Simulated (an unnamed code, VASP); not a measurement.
# Cross-check of TaSe2 between VASP and the unnamed code, part 2 of 2

Wanted: the spread between two codes on one cell, functional and k mesh.  The cell is taken from a series of runs on this material, whose earlier steps may have relaxed or scaled it; both programs get it as it stands.

VASP 6.6.1 and the unnamed code.

So far: Starting point; VASP: single point, LDA.

**3. The unnamed code: single point, LDA**

Level of this step: the unnamed code beside VASP: Kohn-Sham DFT, plane waves, LDA (unnamed code).

The unnamed code runs on its default PAW (the set named soft_2) files.

The same cell, functional (in two slightly different forms), mesh and smearing now go to the unnamed code, which takes its cutoff from its data sets.

File input.yaml:

```yaml
crystal:
  lattice:
    - [3.437, 0.0, 0.0]
    - [-1.7185, 2.976529313, 0.0]
    - [0.0, 0.0, 18.2016666666]
  atoms:
    - { symbol: Se, position: [0.333333333, 0.666666667, 0.5899512586], spin: 0.6 }
    - { symbol: Se, position: [0.0, 0.0, 0.4100487414], spin: 0.6 }
    - { symbol: Ta, position: [0.666666667, 0.333333333, 0.5], spin: 0.6 }
hamiltonian:
  xc: lda
  pseudopotentials: { kind: paw }
magnetization:
  spin_polarized: true
kpoints:
  mp_grid: { grid: [9, 9, 1] }
  band_path:
    path:
      - [0.0, 0.0, 0.0]
      - [0.03846, 0.0, 0.0]
      - [0.07692, 0.0, 0.0]
      - [0.15385, 0.0, 0.0]
      - [0.19231, 0.0, 0.0]
      - [0.26923, 0.0, 0.0]
      - [0.30769, 0.0, 0.0]
      - [0.34615, 0.0, 0.0]
      - [0.42308, 0.0, 0.0]
      - [0.46154, 0.0, 0.0]
      - [0.5, 0.0, 0.0]
      - [0.48718, 0.02564, 0.0]
      - [0.47436, 0.05128, 0.0]
      - [0.44872, 0.10256, 0.0]
      - [0.4359, 0.12821, 0.0]
      - [0.41026, 0.17949, 0.0]
      - [0.39744, 0.20513, 0.0]
      - [0.37179, 0.25641, 0.0]
      - [0.35897, 0.28205, 0.0]
      - [0.34615, 0.30769, 0.0]
      - [0.33333, 0.33333, 0.0]
      - [0.30769, 0.30769, 0.0]
      - [0.25641, 0.25641, 0.0]
      - [0.23077, 0.23077, 0.0]
      - [0.20513, 0.20513, 0.0]
      - [0.15385, 0.15385, 0.0]
      - [0.12821, 0.12821, 0.0]
      - [0.07692, 0.07692, 0.0]
      - [0.05128, 0.05128, 0.0]
      - [0.0, 0.0, 0.0]
    npoints: 1
scf:
  occupations: { method: gaussian, width: 0.05 }
  n_extra_bands: 9
efield:
  axis: 3
  dipole_correction: true
  ramp_width: 0.04
output:
  forces: true
  eigenvalues: true
```

Started as:

```console
$ dft run input.yaml --threads 2 --pin off --max-ram 4608MiB --backend cpu --events-out ev --progress --plain --runs-dir out
```

Numbers of over 12 decimals in the logs are rounded to 6 here.

What it wrote:

```text
scf.n_extra_bands = 9 over 23 filled bands (N_el = 45.0): the run solves 32 bands
Engine: dft, aarch64-unknown-linux-gnu
Pseudopotentials: kind: paw
Pseudopotential: Se, paw, valence charge 16, recommended cutoff 420 eV (normal), Se.paw
Pseudopotential: Ta, paw, valence charge 13, recommended cutoff 420 eV (normal), Ta.paw
Functional definition: SPW92
  exchange = slater_x
  correlation = pw_c
Crystal: 3 atoms, lattice volume = 186.209 Å³
Basis set: ecut = 420 eV, 3589 PW (Γ)
Bands: 32, of which v1, the nominal top of the filled ones, is band 23 counted from 1 (22 counted from 0)
Symmetry: 6 space group operations
k-points: 12 of 81 (time reversal used)
Non-local potential: Se, projectors of the file, l = 0: 2, l = 1: 2, l = 2: 3, l = 3: 1
Non-local potential: Ta, projectors of the file, l = 0: 3, l = 1: 2, l = 2: 2, l = 3: 1
PAW form: soft (Blöchl's): semilocal exchange-correlation on the pseudo side does not see the compensation charge
PAW frozen core: Se, regenerated for the run's functional, and the local potential with it (the file was generated under x = pbe(κ = 0.804, μ = 0.219515), c = pbe(β = 0.066725))
PAW frozen core: Ta, regenerated for the run's functional, and the local potential with it (the file was generated under x = pbe(κ = 0.804, μ = 0.219515), c = pbe(β = 0.066725))
PAW one-centre angular grid: Se, 590 points (default); XC on 64 Gauss nodes
PAW one-centre angular grid: Ta, 590 points (default); XC on 64 Gauss nodes
Initial density: superposition of atomic densities (neutral atoms: chi_scale 0, normalization atom)
Starting moments: Σ|m| = 1.8 μB on 3 of 3 sites
Initial wavefunctions: pseudopotential atomic-orbital guess
Functional: x = slater, c = lda
iter 1 solved again at ethr=2.63e-3 eV; its pass at ethr=3.10e-3 eV (dr2=1.19e0 eV) is discarded
SCF iter   1: F=—  HF=-20450.556243 eV  |F-HF|=—  |Δ(HF+E_count)|=         —  Δρ=1.35e-2 (↑1.12e-2 ↓1.35e-2)  dr2=1.23e0  dr2_m=1.29e-1  M=0.314 μB ∫|m|=0.319 μB  β_m=0.36  ethr=2.63e-3  p=0.000 e·Å  D=5.05e-14 V/Å  ΔV_dip=-0.00 eV  dr2_dipole=2.47e-10  V_vac-E_F(+/−)=5.66/5.66 eV  ⟨swp⟩=1.2  Hψ=4716  notcnv=0
Mixer restart at iter 1: flushing history
efield: sawtooth ramp at fractional position 0.9800 (placed from the atoms, in the widest stretch of the axis that holds none; the zero of the levels goes with the place), width 0.0400; the density the first Hamiltonian is built on has a dipole p = 0.000 e·Å; the dipole correction subtracts the counter field D = 5.05e-14 V/Å, which shifts the + side's vacuum level by -0.00 eV against the − side's; the planar-averaged density in the ramp window peaks in size at 2.0e-5 e/Å³
preconditioner: auto → LDOS  [metal: Δε(μ)=0.066 eV  Ē_g=10.815 eV  σ=0.050 eV  W_gap=0.48  n_scr=30 (ndim 8)  ℏωp=11.2 eV  f_vac=0.627  D(μ)=2.62/eV (n_scr^D=8)]
spin=Collinear: LDOS preconditioning applied to the charge; magnetization (m = ρ↑ − ρ↓) channel mixes plain (no charge-response kernel on spin).
SCF iter   2: F=—  HF=-20450.883780 eV  |F-HF|=—  |Δ(HF+E_count)|=   3.28e-1  Δρ=8.74e-3 (↑7.77e-3 ↓8.74e-3)  dr2=3.62e-1  dr2_m=6.20e-2  M=0.221 μB ∫|m|=0.225 μB  β_m=0.37  ethr=2.63e-3  p=0.000 e·Å  D=1.95e-6 V/Å  ΔV_dip=-0.00 eV  dr2_dipole=1.88e-9  V_vac-E_F(+/−)=5.31/5.31 eV  ⟨swp⟩=2.5  Hψ=1127  notcnv=0  defer=3  κ⁻¹=1.0e0(r=1)
preconditioner: auto → Resta (q_TF=auto, 2.153 Å⁻¹)  ε∞=2.1  [insulator: Δε(μ)=0.092 eV  Ē_g=10.634 eV  σ=0.050 eV  W_gap=0.70  n_scr=30 (ndim 8)  ℏωp=11.2 eV  f_vac=0.630  D(μ)=2.67/eV (n_scr^D=8)  ε∞_Penn≈2.1  vacuum switching on, ρ_ref=8.2e-3 e/Å³]
spin=Collinear: Resta preconditioning applied to the charge; magnetization (m = ρ↑ − ρ↓) channel mixes plain (no charge-response kernel on spin).
density mixer auto → broyden: gapped, with many states about μ (density of states about μ 0.75 of a free-electron gas's, 30 screened modes)
SCF iter   3: F=—  HF=-20451.283400 eV  |F-HF|=—  |Δ(HF+E_count)|=   4.00e-1  Δρ=3.31e-3 (↑3.31e-3 ↓3.06e-3)  dr2=3.10e-2  dr2_m=7.11e-3  M=0.125 μB ∫|m|=0.132 μB  β_m=0.30  ethr=8.05e-4  p=0.000 e·Å  D=1.78e-5 V/Å  ΔV_dip=-0.00 eV  dr2_dipole=4.76e-9  V_vac-E_F(+/−)=4.96/4.96 eV  ⟨swp⟩=3.3  Hψ=1339  notcnv=0  defer=17  κ⁻¹=6.9e-3(r=2)
SCF iter   4: F=—  HF=-20451.378192 eV  |F-HF|=—  |Δ(HF+E_count)|=   9.48e-2  Δρ=1.22e-3 (↑1.22e-3 ↓7.73e-4)  dr2=2.41e-3  dr2_m=1.27e-3  M=0.001 μB ∫|m|=0.021 μB  β_m=0.57  ethr=6.89e-5  p=-0.000 e·Å  D=-2.39e-5 V/Å  ΔV_dip=0.00 eV  dr2_dipole=1.05e-8  V_vac-E_F(+/−)=5.00/5.00 eV  ⟨swp⟩=3.0  Hψ=1552  notcnv=0  defer=54  κ⁻¹=6.2e-4(r=3)
SCF iter   5: F=—  HF=-20451.379292 eV  |F-HF|=—  |Δ(HF+E_count)|=   1.10e-3  Δρ=8.62e-4 (↑8.62e-4 ↓6.34e-4)  dr2=8.18e-4  dr2_m=7.75e-4  M=-0.033 μB ∫|m|=0.033 μB  β_m=0.78  ethr=5.35e-6  p=-0.000 e·Å  D=-6.22e-6 V/Å  ΔV_dip=0.00 eV  dr2_dipole=6.72e-11  V_vac-E_F(+/−)=5.00/5.00 eV  ⟨swp⟩=1.8  Hψ=931  notcnv=0  defer=56  κ⁻¹=5.3e-4(r=4)
[...]
SCF iter  16: F=—  HF=-20451.377715 eV  |F-HF|=—  |Δ(HF+E_count)|=   9.95e-7  Δρ=1.04e-5 (↑1.04e-5 ↓9.30e-6)  dr2=1.96e-8  dr2_m=1.61e-7  M=-0.007 μB ∫|m|=0.007 μB  β_m=1.00  ethr=9.15e-11  p=0.000 e·Å  D=1.91e-8 V/Å  ΔV_dip=-0.00 eV  dr2_dipole=5.68e-14  V_vac-E_F(+/−)=4.94/4.94 eV  ⟨swp⟩=3.7  Hψ=1649  notcnv=0  defer=66  κ⁻¹=3.5e-5(r=8)
SCF iter  17: F=—  HF=-20451.377716 eV  |F-HF|=—  |Δ(HF+E_count)|=   1.12e-6  Δρ=2.87e-6 (↑2.66e-6 ↓2.87e-6)  dr2=9.76e-9  dr2_m=1.10e-8  M=-0.002 μB ∫|m|=0.002 μB  β_m=0.47  ethr=4.35e-11  p=0.000 e·Å  D=3.57e-7 V/Å  ΔV_dip=-0.00 eV  dr2_dipole=4.51e-12  V_vac-E_F(+/−)=4.94/4.94 eV  ⟨swp⟩=3.1  Hψ=1573  notcnv=0  defer=66  κ⁻¹=1.3e-5(r=8)
SCF iter  18: F=—  HF=-20451.377716 eV  |F-HF|=—  |Δ(HF+E_count)|=   9.27e-8  Δρ=8.69e-7 (↑8.69e-7 ↓7.87e-7)  dr2=4.90e-10  dr2_m=9.39e-10  M=0.000 μB ∫|m|=0.000 μB  β_m=1.00  ethr=2.17e-11  p=-0.000 e·Å  D=-1.46e-7 V/Å  ΔV_dip=0.00 eV  dr2_dipole=6.52e-13  V_vac-E_F(+/−)=4.94/4.94 eV  ⟨swp⟩=3.0  Hψ=1482  notcnv=0  defer=66  κ⁻¹=7.5e-6(r=8)
SCF iter  19: F=—  HF=-20451.377716 eV  |F-HF|=—  |Δ(HF+E_count)|=   4.52e-8  Δρ=1.96e-6 (↑1.93e-6 ↓1.96e-6)  dr2=1.76e-10  dr2_m=6.39e-9  M=0.001 μB ∫|m|=0.001 μB  β_m=1.00  ethr=1.09e-12  p=0.000 e·Å  D=3.04e-8 V/Å  ΔV_dip=-0.00 eV  dr2_dipole=2.96e-14  V_vac-E_F(+/−)=4.94/4.94 eV  ⟨swp⟩=3.9  Hψ=1757  notcnv=0  defer=66  κ⁻¹=4.8e-6(r=8)
SCF iter  20: F=—  HF=-20451.377716 eV  |F-HF|=—  |Δ(HF+E_count)|=   4.09e-8  Δρ=3.47e-7 (↑3.47e-7 ↓2.91e-7)  dr2=7.46e-11  dr2_m=1.57e-10  M=0.000 μB ∫|m|=0.000 μB  β_m=1.00  ethr=1.00e-12  p=0.000 e·Å  D=1.30e-9 V/Å  ΔV_dip=-0.00 eV  dr2_dipole=9.80e-17  V_vac-E_F(+/−)=4.94/4.94 eV  ⟨swp⟩=3.3  Hψ=1640  notcnv=0  defer=66  κ⁻¹=9.5e-7(r=8)
SCF iter  21: F=—  HF=-20451.377716 eV  |F-HF|=—  |Δ(HF+E_count)|=   2.13e-9  Δρ=2.53e-7 (↑2.53e-7 ↓2.01e-7)  dr2=2.60e-11  dr2_m=8.53e-11  M=0.000 μB ∫|m|=0.000 μB  β_m=1.00  ethr=1.00e-12  p=0.000 e·Å  D=8.86e-9 V/Å  ΔV_dip=-0.00 eV  dr2_dipole=5.92e-15  V_vac-E_F(+/−)=4.94/4.94 eV  ⟨swp⟩=6.6  Hψ=3340  notcnv=0  κ⁻¹=1.8e-7(r=8)
SCF iter  22: F=-20451.377716 eV  HF=-20451.377716 eV  |F-HF|=7.28e-12  |Δ(HF+E_count)|=  3.42e-10  Δρ=3.71e-8 (↑3.71e-8 ↓1.47e-8)  dr2=6.64e-12  dr2_m=6.71e-13  M=0.000 μB ∫|m|=0.000 μB  ethr=1.00e-12  p=-0.000 e·Å  D=-4.48e-9 V/Å  ΔV_dip=0.00 eV  dr2_dipole=1.09e-15  V_vac-E_F(+/−)=4.94/4.94 eV  ⟨swp⟩=2.0  Hψ=1401  notcnv=0
SCF 1 converged in 22 iterations: F = -20451.377716 eV  dr2 = 6.64e-12
  greatest PAW one-centre occupation: 1.000 electrons in one spin orbital (limit 2), on the Ta atom at site 2 (counted from 0), in its partial waves of l = 0
WARN: the starting moments were not kept: the SCF closed with an absolute magnetisation of 8.7e-6 μB, where they sum to 1.8 μB in size (3 sites). That is at most 0.1 of that sum. Measured as dr2_m measures the in/out step, that magnetisation stands 1.0e-11 eV from none, at or under the dr2_threshold of 1.0e-7 eV: it is no larger than a step whose dr2_m would equal this threshold. The system may hold no moment; this S [...]
this state was not tested for a lower state beside it, because the mixer in use, unlike msr1, does not test its closes by its own steps (another_mixer; see scf.mixing.algorithm and scf.lower_state_search)
NSCF: frozen V_eff on 30 k-points
efield: sawtooth ramp at fractional position 0.9800 (kept from the solve that this one continues, or follows in the run), width 0.0400; the density the first Hamiltonian is built on has a dipole p = -0.000 e·Å; the dipole correction subtracts the counter field D = -4.48e-9 V/Å, which shifts the + side's vacuum level by +0.00 eV against the − side's; the planar-averaged density in the ramp window peaks in size at 1.9e-5 e/Å³
SCF converged after 22 iterations
Magnetization: 0.0000 μB (22.5000 up, 22.5000 down)
Absolute magnetization: 0.0000 μB (∫|ρ↑−ρ↓|, with the PAW one-centre terms)
Spin contamination: 0.0000 ħ² per cell (⟨S²⟩ above its minimum at these occupations)
Per-site moments (μB) at R_I (Å): [(2.4417074560913776e-7, 1.061199), (2.452585295732931e-7, 1.061199), (4.438844270015216e-6, 1.061199)]
Free energy (F): -20451.377716 eV
Harris-Foulkes:  -20451.377716 eV  (|F-HF|=7.28e-12)
Internal energy: -20451.372531 eV  (E = F + TS)
E sigma→0 (E₀):  -20451.375124 eV
Entropy (-TS):   -0.005185 eV (-1.728 meV/atom)
Fermi energy:    0.854213 eV
Dipole field:    D = 0.000000 V/Å  (p = 0.000000 e·Å, saw-weighted, corrected)
Work function:   Φ+ = 4.9383 eV   Φ− = 4.9383 eV
Levels:          The Fermi level and band energies are counted from a zero that moves with the ramp; work functions are not
--- Per-component energies (eV) ---
  E_band       = -1365.088287
  E_kinetic    = 606.347974
  E_local      = -33504.949645  (includes V_loc(G=0)·N_el)
  E_nonlocal   = -1158.294437
  E_hartree    = 16392.496772
  E_xc         = -424.984065
  E_vxc        = -402.292501  (∫ρ·V_xc dr)
  E_paw        = -11802.669216  (= ΣΔE_a)
  E_vpaw       = 309.107661  (= ΣTr[D̂ρ^β])
  E_aug_tail   = -0.001033  (compensation charges beyond the density's cutoff)
  E_efield     = 0.000000  (sawtooth field / dipole correction)
  E_vefield    = 0.000000  (∫n·V_field dr)
  E_ewald      = 9435.987492
  E_core_change = 4.693627  (= ΣΔE_core)
  E_smearing   = -0.005185  (= −TS)
  E_closure    = 0.000000  (closes the sum)
  Σ components = -20451.377716   (vs F -20451.377716, Δ=0.00e0)
--- Forces (eV/Å), atoms counted from 1 ---
  atom   1  Se     0.00000000     0.00000000    -0.03373024
  atom   2  Se     0.00000000    -0.00000000     0.03373024
  atom   3  Ta     0.00000000     0.00000000     0.00000003
  max |Σ_I F_I| component: 1.68e-8 eV/Å
--- Band table (eV; the first three rows and the last of 24) ---
  k-point 0 ↑: bands = [... 19 lower, -1.6084, 0.9145, 0.9145, 0.9818, 1.0653, 1.0653, 4.8330, 5.0347, ... 5 higher]
  k-point 1 ↑: bands = [... 19 lower, -1.1372, -0.6158, 0.0771, 0.9019, 1.7493, 1.8941, 4.2624, 4.9513, ... 5 higher]
  k-point 2 ↑: bands = [... 19 lower, -2.0892, -0.9624, -0.5144, 0.4653, 2.2176, 2.4912, 3.9646, 4.9757, ... 5 higher]
  k-point 11 ↓: bands = [... 19 lower, -2.4822, -2.4599, -2.4599, 2.2964, 2.3887, 2.3887, 5.0124, 5.0124, ... 5 higher]
```

Elapsed: 21 s, on 2 threads of Arm Neoverse V1, shared host; peak memory 0.46 GiB.

**4. Comparison**

Known differences besides the PAW data sets themselves: the two LDA forms differ slightly; the data sets hold 45 valence electrons in the unnamed code (default PAW (the set named soft_2) files) and 25 in VASP; the cutoff is 420 eV in the unnamed code and 520 eV in VASP; the unnamed code makes its cores anew for this functional, VASP keeps those of its LDA data sets. Total energies have different zeros and are not compared.

Both answers:

```csv
quantity,unnamed code,VASP,difference
"work function, lower of the two faces (eV)",4.94,4.96,-0.02
"work function, higher of the two faces (eV)",4.94,4.96,-0.02
```

At this near-relaxed geometry the largest component of a force difference is 58 meV/Å.

**5. Further runs**

The difference is large enough to ask for its cause, so further runs change the set-up of one program at a time, as the table lists.

```csv
run,r.m.s. force difference (meV/Å)
as above,27
VASP with the data sets Se and Ta_pv,37
```

**6. Results**

| Property | Result |
| --- | --- |
| r.m.s. force difference (single point, LDA) | 27 meV/Å |

**Reading.** The r.m.s. force difference is 27 meV/Å (single point, LDA), beyond the 12 meV/Å picked in this series as the mark of a large difference. For single point, LDA: no further run halves the r.m.s. force difference. How closely two codes agree says nothing of how well the functional describes the real material.

[Lines on the potential files, build, host, timing and source positions are cut from VASP's logs without a mark.]

[Logs are printed without paths, hosts, clocks, repeated set-up lines and the standing remarks that a program may print on its own settings, such as how far it seeks lower states.]

[Hosts, paths, dates, database ids (printed as entryN), source tags and the programs' standing remarks are cut or masked in the printed files.]
